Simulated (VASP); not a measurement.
Set up this calculation in VASP 6.6.1, as the native input.

```
Task                   : single point
Functional             : PBE
Potentials or basis    : VASP PAW PBE potentials, release 64 (Sr_sv, Mg)
Cutoff                 : 520 eV
k mesh                 : 3 × 3 × 2
Occupations            : methfessel-paxton, width 0.15 eV
Spin                   : no spin polarisation
Dipole correction      : no
Further INCAR settings : ALGO = Fast; EDIFF = 1e-07; NBANDS = 34
```

The structure of Sr3Mg8 (a cell with a defect) lies in POSCAR:

```
Sr3Mg8
1.0
    6.5119260000      0.0000000000      0.0000000000
   -3.2559630000      5.6394980000      0.0000000000
    0.0000000000      0.0000000000     10.4967370000
Sr Mg
3 8
Direct
    0.3328512367      0.6660621211      0.0576602043
    0.6661877878      0.3327416731      0.7503481320
    0.3328532572      0.6660796759      0.4430257708
   -0.0004975903     -0.0006241690     -0.0040232503
   -0.0004760128     -0.0005874636      0.5047088443
    0.8325410395      0.6654466408      0.2503444642
    0.1680226548      0.8309111910      0.7503482273
    0.3334960630      0.1663912284      0.2503329368
    0.1680094009      0.3363928846      0.7503463219
    0.8325419377      0.1664068327      0.2503378907
    0.6625568533      0.8309228942      0.7503530859
```

One way to write it, as run:

INCAR

```
PREC = Accurate
ENCUT = 520
EDIFF = 1E-7
ISMEAR = 1
SIGMA = 0.15
LREAL = False
LASPH = True
NELM = 60
ALGO = Fast
ISIF = 2
LWAVE = False
LCHARG = True
GGA = PE
LELF = True
LVHAR = True
NBANDS = 34
```

KPOINTS

```
Automatic mesh
0
Gamma
  3 3 2
```

Potentials or basis: VASP PAW PBE potentials, release 64 (Sr_sv, Mg).

Launch:

```console
$ cat potpaw_PBE.64/Sr_sv/POTCAR potpaw_PBE.64/Mg/POTCAR > POTCAR
$ mpirun -np 1 vasp_std > vasp.out
```

It gave:

```yaml
Pressure: -0.7 GPa
Largest_force: 0.031 eV/Å
Band_gap_on_the_k_mesh: none (metal or under the smearing width)
```

Caveat: the k mesh is coarse (spacing up to 0.37 Å⁻¹), so the values aren't converged.

It took 3.6 min on 1 thread of Intel(R) Xeon(R) 6975P-C (Granite Rapids), on a shared host, peak memory 0.49 GiB.
